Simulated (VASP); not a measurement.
# NbB2 (P6/mmm) in VASP: a series of runs

NbB2 is run at these levels: r2SCAN; tasks: single point, relaxation of shape and atoms at fixed volume.

All numbers are computed with VASP 6.6.1; they aren't measurements. Logs are shortened: lines on timing, memory, paths and dates and some standing lists are left out, and cuts for length are marked.

## (1) The cell of the first run

It takes space group P6/mmm (No. 191, hexagonal). The conventional cell has a = 3.110 Å, b = 3.110 Å, c = 3.270 Å, α = 90.00°, β = 90.00°, γ = 120.00°. Nb (site symmetry 6/mmm) has 12 B at 2.43 Å and 8 Nb at 3.11 to 3.27 Å within 3.3 Å. B (site symmetry -6m2) has 3 B at 1.80 Å and 6 Nb at 2.43 Å within 2.5 Å.

## (2) Single point, r2SCAN

File POSCAR:

```
NbB2
1.0
    3.1100004305      0.0000000000      0.0000000000
   -1.5550002153      2.6933393786      0.0000000000
    0.0000000000      0.0000000000      3.2700000000
Nb B
1 2
Direct
    0.0000000000      0.0000000000      0.0000000000
    0.3333333333      0.6666666667      0.5000000000
    0.6666666667      0.3333333333      0.5000000000
```

File INCAR.step1:

```
SYSTEM = NbB2
PREC = Accurate
ENCUT = 550
ISMEAR = 0
SIGMA = 0.1
LREAL = .False.
LASPH = .True.
NELM = 120
NBANDS = 16
GGA = PE
ALGO = Normal
EDIFF = 1E-5
LWAVE = .True.
LCHARG = .False.
GGA_COMPAT = .False.
```

File INCAR.step2:

```
SYSTEM = NbB2
PREC = Accurate
ENCUT = 550
EDIFF = 1E-6
ISMEAR = 0
SIGMA = 0.1
LREAL = .False.
LASPH = .True.
NELM = 120
ALGO = Normal
ISIF = 2
LWAVE = .False.
LCHARG = .False.
METAGGA = R2SCAN
LMIXTAU = .True.
NBANDS = 16
ISTART = 1
GGA_COMPAT = .False.
```

File KPOINTS:

```
Automatic mesh
0
Gamma
  6 6 6
  0 0 0
```

Potentials or basis: VASP PAW PBE potentials, release 64 (Nb_sv, B).

On the command line:

```console
> cat potpaw_PBE.64/Nb_sv/POTCAR potpaw_PBE.64/B/POTCAR > POTCAR
> cp INCAR.step1 INCAR
> mpirun -np 1 vasp_std > vasp.out
> cp INCAR.step2 INCAR
> mpirun -np 1 vasp_std > vasp.out
```

OUTCAR:

```text
SYSTEM = NbB2
   PREC = Accurate
   ENCUT = 550
   EDIFF = 1E-6
   ISMEAR = 0
   LREAL = .False.
   LASPH = .True.
   NELM = 120
   ISIF = 2
   METAGGA = R2SCAN
   ISTART = 1

 ion  position               nearest neighbor table
   1  0.000  0.000  0.000-   2 2.43   3 2.43   2 2.43   3 2.43   3 2.43   3 2.43   2 2.43   2 2.43
                             3 2.43   3 2.43   2 2.43   2 2.43
   2  0.333  0.667  0.500-   3 1.80   3 1.80   3 1.80   1 2.43   1 2.43   1 2.43   1 2.43   1 2.43
                             1 2.43
   3  0.667  0.333  0.500-   2 1.80   2 1.80   2 1.80   1 2.43   1 2.43   1 2.43   1 2.43   1 2.43
                             1 2.43

  LATTYP: Found a hexagonal cell.
 ALAT       =     3.1100004305
 C/A-ratio  =     1.0514467998

  Lattice vectors:

 A1 = (   3.1100004305,   0.0000000000,   0.0000000000)
 A2 = (  -1.5550002153,   2.6933393786,   0.0000000000)
 A3 = (   0.0000000000,   0.0000000000,   3.2700000000)

Analysis of symmetry for initial positions (statically):
=====================================================================
 Subroutine PRICEL returns:
 Original cell was already a primitive cell.

 Routine SETGRP: Setting up the symmetry group for a
 hexagonal supercell.

 Subroutine GETGRP returns: Found 24 space group operations
 (whereof 24 operations were pure point group operations)
 out of a pool of 24 trial point group operations.

The static configuration has the point symmetry D_6h.

Analysis of symmetry for dynamics (positions and initial velocities):
=====================================================================
 Subroutine PRICEL returns:
 Original cell was already a primitive cell.

 Routine SETGRP: Setting up the symmetry group for a
 hexagonal supercell.

 Subroutine GETGRP returns: Found 24 space group operations
 (whereof 24 operations were pure point group operations)
 out of a pool of 24 trial point group operations.

The dynamic configuration has the point symmetry D_6h.

 Subroutine INISYM returns: Found 24 space group operations
 (whereof 24 operations are pure point group operations),
 and found     1 'primitive' translations

----------------------------------------------------------------------------------------

                                     Primitive cell

  volume of cell :      27.3905

  direct lattice vectors                    reciprocal lattice vectors
     3.110000430  0.000000000  0.000000000     0.321543364  0.185643148  0.000000000
    -1.555000215  2.693339379  0.000000000     0.000000000  0.371286295  0.000000000
     0.000000000  0.000000000  3.270000000     0.000000000  0.000000000  0.305810398

  length of vectors
     3.110000430  3.110000431  3.270000000     0.371286295  0.371286295  0.305810398

  position of ions in fractional coordinates (direct lattice)
     0.000000000  0.000000000  0.000000000
     0.333333333  0.666666667  0.500000000
     0.666666667  0.333333333  0.500000000

  ion indices of the primitive-cell ions
   primitive index   ion index
                 1           1
                 2           2
                 3           3

----------------------------------------------------------------------------------------

 KPOINTS: Automatic mesh

Automatic generation of k-mesh.
 Grid dimensions read from file:
 generate k-points for:    6    6    6

 Generating k-lattice:

  Cartesian coordinates                     Fractional coordinates (reciprocal lattice)
     0.053590561  0.030940525  0.000000000     0.166666667 -0.000000000  0.000000000
     0.000000000  0.061881049  0.000000000     0.000000000  0.166666667  0.000000000
     0.000000000  0.000000000  0.050968400     0.000000000  0.000000000  0.166666667

  Length of vectors
     0.061881049  0.061881049  0.050968400

  Shift w.r.t. Gamma in fractional coordinates (k-lattice)
     0.000000000  0.000000000  0.000000000

 Subroutine IBZKPT returns following result:
 ===========================================

 Found     28 irreducible k-points:

 Following reciprocal coordinates:
            Coordinates               Weight
  0.000000  0.000000  0.000000      1.000000
  0.166667  0.000000  0.000000      6.000000
  0.333333  0.000000  0.000000      6.000000
  0.500000  0.000000  0.000000      3.000000
  0.166667  0.166667  0.000000      6.000000
  0.333333  0.166667  0.000000     12.000000
[... 16 lines left out ...]
  0.166667  0.000000  0.500000      6.000000
  0.333333  0.000000  0.500000      6.000000
 [... further k-points ...]
   k-points           NKPTS =     28   k-points in BZ     NKDIM =     28   number of bands    NBANDS=     16
   number of dos      NEDOS =    301   number of ions     NIONS =      3
   total plane-waves  NPLWV =  16128
   dimension x,y,z NGX =    24 NGY =   24 NGZ =   28
   dimension x,y,z NGXF=    48 NGYF=   48 NGZF=   56
   ions per type =               1   2
   NGX,Y,Z   is equivalent  to a cutoff of  12.83, 12.83, 14.24 a.u.
[... 30 lines left out ...]
   METAGGA = R2SCAN    functional components
   LHFCALC =     F    Hartree Fock is set to
   AEXX    =    0.0000 exact exchange contribution
   IVDW    =     0    specifies the selected vdW correction
   LEPSILON=     F    determine dielectric tensor
   LRPA    =     F    only Hartree local field effects (RPA)
 non-spin polarized calculation
 Gauss-broadening in eV      SIGMA  =   0.10
  energy-cutoff  :      550.00
  volume of cell :       27.39
 maximum number of plane-waves:       816
 NGX is ok and might be reduce to    24
   NGX = 11   NGY = 11   NGZ = 13

 number of electron      19.0000001 magnetization

 Free energy of the ion-electron system (eV)
  ---------------------------------------------------
  ext. energy  EPLUGINS =         0.00000000
  ---------------------------------------------------
  free energy    TOTEN  =       -41.77228802 eV

  energy without entropy =      -41.76907291  energy(sigma->0) =      -41.77068046

 E-fermi :  12.8054     XC(G=0): -14.2303

 val. band max:       12.7450812451   @ k =   0.0000   0.0000   0.3333
 cond. band min:      12.8558710830   @ k =   0.3333   0.3333   0.0000
 fundamental gap:      0.1107898379
 Fermi energy:        12.8053537839

 k-point     1 :       0.0000    0.0000    0.0000
  band No.  band energies     occupation
      1     -44.8150      2.00000
      2     -20.2677      2.00000
      3     -19.8431      2.00000
      4     -19.8431      2.00000
      5      -2.5173      2.00000
      6       8.0852      2.00000
[... 8 lines left out ...]
     15      17.1369      0.00000
     16      17.1369      0.00000

 k-point     2 :       0.1667    0.0000    0.0000
  band No.  band energies     occupation
      1     -44.7914      2.00000
      2     -20.2335      2.00000
      3     -20.0490      2.00000
      4     -19.8891      2.00000
      5      -1.9242      2.00000
      6       6.7373      2.00000
[... 8 lines left out ...]
     15      19.1865      0.00000
     16      19.5482      0.00000

 k-point     3 :       0.3333    0.0000    0.0000
  band No.  band energies     occupation
      1     -44.7439      2.00000
      2     -20.4426      2.00000
      3     -20.1644      2.00000
      4     -19.9797      2.00000
      5      -0.3533      2.00000
      6       4.3255      2.00000
[... 8 lines left out ...]
     15      20.3450      0.00000
     16      22.4056      0.00000

 k-point     4 :       0.5000    0.0000    0.0000
  band No.  band energies     occupation
      1     -44.7199      2.00000
      2     -20.6312      2.00000
      3     -20.1295      2.00000
      4     -20.0244      2.00000
      5       1.5320      2.00000
      6       2.1729      2.00000
[... 8 lines left out ...]
     15      20.4697      0.00000
     16      22.0915      0.00000
[... 324 lines left out ...]
 k-point    22 :       0.0000    0.0000    0.5000
  band No.  band energies     occupation
      1     -44.7856      2.00000
      2     -20.7050      2.00000
      3     -19.8057      2.00000
      4     -19.8057      2.00000
      5      -0.0144      2.00000
      6       3.6320      2.00000
[... 8 lines left out ...]
     15      20.2641      0.00000
     16      24.0737      0.00000

 k-point    23 :       0.1667    0.0000    0.5000
  band No.  band energies     occupation
      1     -44.7624      2.00000
      2     -20.6561      2.00000
      3     -20.0002      2.00000
      4     -19.8482      2.00000
      5       0.0720      2.00000
      6       4.4485      2.00000
[... 8 lines left out ...]
     15      21.2136      0.00000
     16      22.7913      0.00000

 k-point    24 :       0.3333    0.0000    0.5000
  band No.  band energies     occupation
      1     -44.7157      2.00000
      2     -20.5566      2.00000
      3     -20.3739      2.00000
      4     -19.9321      2.00000
      5       0.3453      2.00000
      6       5.1175      2.00000
[... 8 lines left out ...]
     15      20.5977      0.00000
     16      24.8237      0.00000

 [... further k-points ...]

------------------------ aborting loop because EDIFF is reached ----------------------------------------

  FORCE on cell =-STRESS in cart. coord.  units (eV):
  Direction    XX          YY          ZZ          XY          YZ          ZX
  --------------------------------------------------------------------------------------
  -------------------------------------------------------------------------------------
  Total        0.3150891      0.3150891      0.9587183     -0.0000000      0.0000000      0.0000000
  in kB       18.4308187     18.4308187     56.0792628     -0.0000000      0.0000000      0.0000000
  external PRESSURE =      30.9803001 kB  Pullay stress =       0.0000000 kB

 VOLUME and BASIS-vectors are now :
 -----------------------------------------------------------------------------
  energy-cutoff  :      550.00
  volume of cell :       27.39
      direct lattice vectors                 reciprocal lattice vectors
     3.110000430  0.000000000  0.000000000     0.321543364  0.185643148  0.000000000
    -1.555000215  2.693339379  0.000000000     0.000000000  0.371286295  0.000000000
     0.000000000  0.000000000  3.270000000     0.000000000  0.000000000  0.305810398

 POSITION                                       TOTAL-FORCE (eV/Angst)
 -----------------------------------------------------------------------------------
      0.00000      0.00000      0.00000         0.000000      0.000000      0.000000
     -0.00000      1.79556      1.63500        -0.000000      0.000000      0.000000
      1.55500      0.89778      1.63500         0.000000     -0.000000      0.000000
 -----------------------------------------------------------------------------------
    total drift:                               -0.000000      0.000000     -0.000000

  FREE ENERGIE OF THE ION-ELECTRON SYSTEM (eV)
  ---------------------------------------------------
  free  energy   TOTEN  =       -41.7722880187 eV

  energy  without entropy=      -41.7690729083  energy(sigma->0) =      -41.77068046
```

Wall time 54 s (1 thread of Intel Xeon (Emerald Rapids), shared host); peak memory 0.16 GiB.

Results:

```
Free energy            : -41.7723 eV
Pressure               : 3.1 GPa
Band gap on the k mesh : zero (an odd number of electrons rules out a gap without spin polarisation)
```

Levels at points of the mesh, in eV from the Fermi level:
| k point | band 6 | band 7 | band 8 | band 9 | band 10 | band 11 | band 12 | band 13 |
| --- | --- | --- | --- | --- | --- | --- | --- | --- |
| (0.00, 0.00, 0.00) | -4.72 | -4.72 | -4.44 | -3.28 | 1.35 | 1.35 | 3.52 | 3.52 |
| (0.50, 0.00, 0.00) | -10.63 | -5.44 | -4.71 | -4.60 | 0.38 | 1.86 | 2.60 | 3.32 |
| (0.00, 0.00, 0.50) | -9.17 | -2.19 | -2.19 | -2.04 | -2.04 | -1.23 | -1.23 | 1.08 |
| (0.50, 0.00, 0.50) | -8.75 | -6.75 | -6.20 | -3.78 | 2.52 | 3.04 | 3.58 | 5.44 |

Caveat: the k points lie up to 0.39 Å⁻¹ apart, too coarse for converged energies and pressures of a metal; the PAW data sets were made with another functional, which shifts forces and pressure a little; an odd number of electrons without spin polarisation forces a metal; a magnetic or distorted state may lie lower.

## (3) Single point, r2SCAN

POSCAR is that of step 2.

File INCAR.step1:

```
ALGO     = Normal         # electronic algorithm
EDIFF    = 1E-5           # SCF threshold, eV
ENCUT    = 550            # plane-wave cutoff, eV
GGA      = PE             # functional
GGA_COMPAT= F            
ISMEAR   = 0              # smearing method
LASPH    = T              # aspherical terms in the spheres
LCHARG   = F              # write CHGCAR
LREAL    = F              # projectors in reciprocal space
LWAVE    = T              # write WAVECAR
NBANDS   = 16             # bands
NELM     = 120            # most SCF steps
PREC     = Accurate       # precision mode
SIGMA    = 0.1            # smearing width, eV
```

File INCAR.step2:

```
ALGO     = Normal         # electronic algorithm
EDIFF    = 1E-6           # SCF threshold, eV
ENCUT    = 550            # plane-wave cutoff, eV
GGA_COMPAT= F            
ISIF     = 2              # what is computed and relaxed
ISMEAR   = 0              # smearing method
ISTART   = 1            
LASPH    = T              # aspherical terms in the spheres
LCHARG   = F              # write CHGCAR
LMIXTAU  = T            
LREAL    = F              # projectors in reciprocal space
LWAVE    = F              # write WAVECAR
METAGGA  = R2SCAN         # meta-GGA
NBANDS   = 16             # bands
NELM     = 120            # most SCF steps
PREC     = Accurate       # precision mode
SIGMA    = 0.1            # smearing width, eV
```

File KPOINTS:

```
k-points
0
Gamma
  18 18 14
```

Potentials or basis: VASP PAW PBE potentials, release 64 (Nb_sv, B).

On the command line:

```console
> cat potpaw_PBE.64/Nb_sv/POTCAR potpaw_PBE.64/B/POTCAR > POTCAR
> cp INCAR.step1 INCAR
> mpirun -np 1 vasp_std > vasp.out
> cp INCAR.step2 INCAR
> mpirun -np 1 vasp_std > vasp.out
```

Run time: 7.6 min. Hardware: 1 thread of Intel Xeon (Emerald Rapids), shared host; peak memory 0.26 GiB.

It converged, with:

| Property | Result |
| --- | --- |
| Free energy | -41.7885 eV |
| Pressure | 2.9 GPa |
| Band gap on the k mesh | zero (an odd number of electrons rules out a gap without spin polarisation) |

Stress tensor (GPa, compression positive):
```
1.23 0.00 0.00
0.00 1.23 0.00
0.00 0.00 6.12
```

Levels at points of the mesh, in eV from the Fermi level:
```csv
k point,band 5,band 6,band 7,band 8,band 9,band 10,band 11,band 12,band 13,band 14
"(0.00, 0.00, 0.00)",-15.36,-4.76,-4.76,-4.50,-3.32,1.29,1.29,3.47,3.47,4.13
"(0.50, 0.00, 0.00)",-11.31,-10.67,-5.48,-4.77,-4.63,0.32,1.82,2.54,3.26,6.28
"(0.00, 0.00, 0.50)",-12.86,-9.22,-2.22,-2.22,-2.10,-2.10,-1.28,-1.28,1.01,4.26
"(0.50, 0.00, 0.50)",-12.26,-8.79,-6.79,-6.25,-3.82,2.45,2.97,3.54,5.38,5.45
```

Caveat: the PAW data sets were made with another functional, which shifts forces and pressure a little; an odd number of electrons without spin polarisation forces a metal; a magnetic or distorted state may lie lower.

## (4) Relaxation of shape and atoms at fixed volume, r2SCAN (10.16 Å³/atom)

This run uses another cell than the first one, of 10.16 Å³/atom.

File POSCAR:

```
NbB2
1.0
    3.1946164002      0.0000000000      0.0000000000
   -1.5973082001      2.7666189579      0.0000000000
    0.0000000000      0.0000000000      3.4472054849
Nb B
1 2
Direct
    0.0000000000      0.0000000000      0.0000000000
    0.3333333333      0.6666666667      0.5000000000
    0.6666666667      0.3333333333      0.5000000000
```

File INCAR.step1:

```
PREC = Accurate
ENCUT = 600
ISMEAR = 0
SIGMA = 0.1
LREAL = F
LASPH = T
NELM = 80
GGA = PE
ALGO = Normal
EDIFF = 1E-4
LWAVE = T
LCHARG = F
```

File INCAR.step2:

```
PREC = Accurate
ENCUT = 600
EDIFF = 1E-6
ISMEAR = 0
SIGMA = 0.1
LREAL = F
LASPH = T
NELM = 80
ALGO = Normal
ISIF = 4
LWAVE = F
LCHARG = F
METAGGA = R2SCAN
LMIXTAU = T
IBRION = 2
NSW = 50
EDIFFG = -0.01
ISTART = 1
```

File KPOINTS:

```
Automatic mesh
0
Gamma
  18 18 14
```

On the command line:

```console
> cat potpaw_PBE.64/Nb_sv/POTCAR potpaw_PBE.64/B/POTCAR > POTCAR
> cp INCAR.step1 INCAR
> mpirun -np 1 vasp_std > vasp.out
> cp INCAR.step2 INCAR
> mpirun -np 1 vasp_std > vasp.out
```

It took 8.3 min on 1 thread of Intel Xeon 6975P-C (Granite Rapids), shared host; peak memory 0.28 GiB.

Results (log left out):

| Property | Result |
| --- | --- |
| Free energy | -41.5787 eV |
| Energy gained by relaxing | 0.1 meV/atom |
| Ionic steps | 3 |
| Pressure after relaxing | -23.2 GPa |
| Band gap on the k mesh | zero (an odd number of electrons rules out a gap without spin polarisation) |

The path:
| step | energy change (eV) | largest force (eV/Å) | pressure (GPa) | volume (Å³) |
| --- | --- | --- | --- | --- |
| 1 | 0.0000 | 0.0000 | -23.36 | 30.47 |
| 2 | -0.0004 | 0.0000 | -23.28 | 30.47 |
| 3 | -0.0004 | 0.0000 | -23.24 | 30.47 |

Final structure:
```cif
data_structure
_symmetry_space_group_name_H-M 'P 1'
_symmetry_Int_Tables_number 1
_cell_length_a 3.1887
_cell_length_b 3.1887
_cell_length_c 3.4600
_cell_angle_alpha 90.000
_cell_angle_beta 90.000
_cell_angle_gamma 120.000
_cell_volume 30.47
loop_
_atom_site_label
_atom_site_type_symbol
_atom_site_fract_x
_atom_site_fract_y
_atom_site_fract_z
_atom_site_occupancy
Nb1 Nb 0.00000 0.00000 0.00000 1
B1 B 0.33333 0.66667 0.50000 1
B2 B 0.66667 0.33333 0.50000 1
```

Levels at points of the mesh, in eV from the Fermi level:
```csv
k point,band 6,band 7,band 8,band 9,band 10,band 11,band 12,band 13
"(0.00, 0.00, 0.00)",-4.04,-4.04,-4.02,-3.42,1.10,1.10,2.84,2.84
"(0.50, 0.00, 0.00)",-10.33,-5.09,-4.22,-4.14,0.24,1.68,2.38,2.89
"(0.00, 0.00, 0.50)",-8.60,-1.83,-1.83,-1.55,-1.55,-1.07,-1.07,0.38
"(0.50, 0.00, 0.50)",-8.52,-5.99,-5.57,-3.68,1.79,2.67,3.31,4.31
```

Caveat: the highest band is partly filled, so the run has too few bands; the PAW data sets were made with another functional, which shifts forces and pressure a little; an odd number of electrons without spin polarisation forces a metal; a magnetic or distorted state may lie lower.

## (5) The runs side by side

```tsv
task	cell	k mesh	cutoff (eV)	gap on the mesh (eV)	pressure (GPa)
single point	a = 3.110, b = 3.110, c = 3.270 Å, angles 90.0, 90.0, 120.0°, 3 atoms	6 × 6 × 6	550	none	3.1
single point	a = 3.110, b = 3.110, c = 3.270 Å, angles 90.0, 90.0, 120.0°, 3 atoms	18 × 18 × 14	550	none	2.9
relaxation of shape and atoms at fixed volume	relaxed from a = 3.195, b = 3.195, c = 3.447 Å, angles 90.0, 90.0, 120.0°, 3 atoms	18 × 18 × 14	600	none	-23.2
```

Alike in all rows: level r2SCAN; potentials or basis VASP PAW PBE potentials, release 64 (Nb_sv, B); no spin polarisation; smearing gaussian 0.1 eV.

Caveats: some runs use coarse meshes; the PAW data sets were made with another functional, which shifts forces and pressure a little; an odd number of electrons without spin polarisation forces a metal; a magnetic or distorted state may lie lower; the highest band is partly filled, so the run has too few bands (at least some runs).

Total energies depend on the potentials used, so only differences within one code and one set of settings carry meaning.

The gap in the log of VASP goes by the Fermi energy; the results here count the filled bands.